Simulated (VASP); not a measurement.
Write the native input for VASP 6.6.1 that does the following.

- Task: single point
- Functional: PBEsol
- Potentials or basis: VASP PAW PBE potentials, release 64 (Sn_d, Al)
- Cutoff: 520 eV
- k mesh: 7 × 7 × 8
- Occupations: fermi-dirac, width 0.05 eV
- Spin: no spin polarisation
- Ladder: free
- Further INCAR settings: ALGO = Normal; EDIFF = 1e-07; NBANDS = 16

The structure of AlSn lies in POSCAR:

```
AlSn
1.0
    4.1981056157      0.0000000000      0.0000000000
   -2.0990528078      3.6356661109      0.0000000000
    0.0000000000      0.0000000000      3.3068470000
Sn Al
1 1
Direct
    0.3314630000      0.6605900000      0.4958650000
    0.0056420000      0.0042750000     -0.0054530000
```

The cell comes from a database or a generator and needn't be the stable form of this composition.

The cell isn't the ideal one: atoms moved at random, drawn with an rms of 0.05 Å.

One way to write it, as run:

INCAR

```
SYSTEM = AlSn
ALGO     = Normal         ! electronic algorithm
EDIFF    = 1E-7           ! SCF threshold, eV
ENCUT    = 520            ! plane-wave cutoff, eV
GGA      = PS             ! functional
ISIF     = 2              ! what is computed and relaxed
ISMEAR   = -1             ! smearing method
LASPH    = .True.         ! aspherical terms in the spheres
LCHARG   = .True.         ! write CHGCAR
LELF     = .True.         ! ELF
LREAL    = .False.        ! projectors in reciprocal space
LVHAR    = .True.       
LWAVE    = .False.        ! write WAVECAR
NBANDS   = 16             ! bands
NELM     = 80             ! most SCF steps
PREC     = Accurate       ! precision mode
SIGMA    = 0.05           ! smearing width, eV
```

KPOINTS

```
k-points
0
Gamma
  7 7 8
  0 0 0
```

Potentials or basis: VASP PAW PBE potentials, release 64 (Sn_d, Al).

Run with:

```console
$ cat potpaw_PBE.64/Sn_d/POTCAR potpaw_PBE.64/Al/POTCAR > POTCAR
$ mpirun -np 1 vasp_std > vasp.out
```

Results of the run:

The pressure is -1.8 GPa and the largest force is 0.143 eV/Å. The band gap on the k mesh is none (metal or under the smearing width).

Caveat: the PAW data sets were made with another functional, which shifts forces and pressure a little.

Run time: 2.1 min on 1 thread of Intel(R) Xeon(R) Platinum 8375C CPU @ 2.90GHz (Ice Lake), on a shared host, peak memory 0.28 GiB.
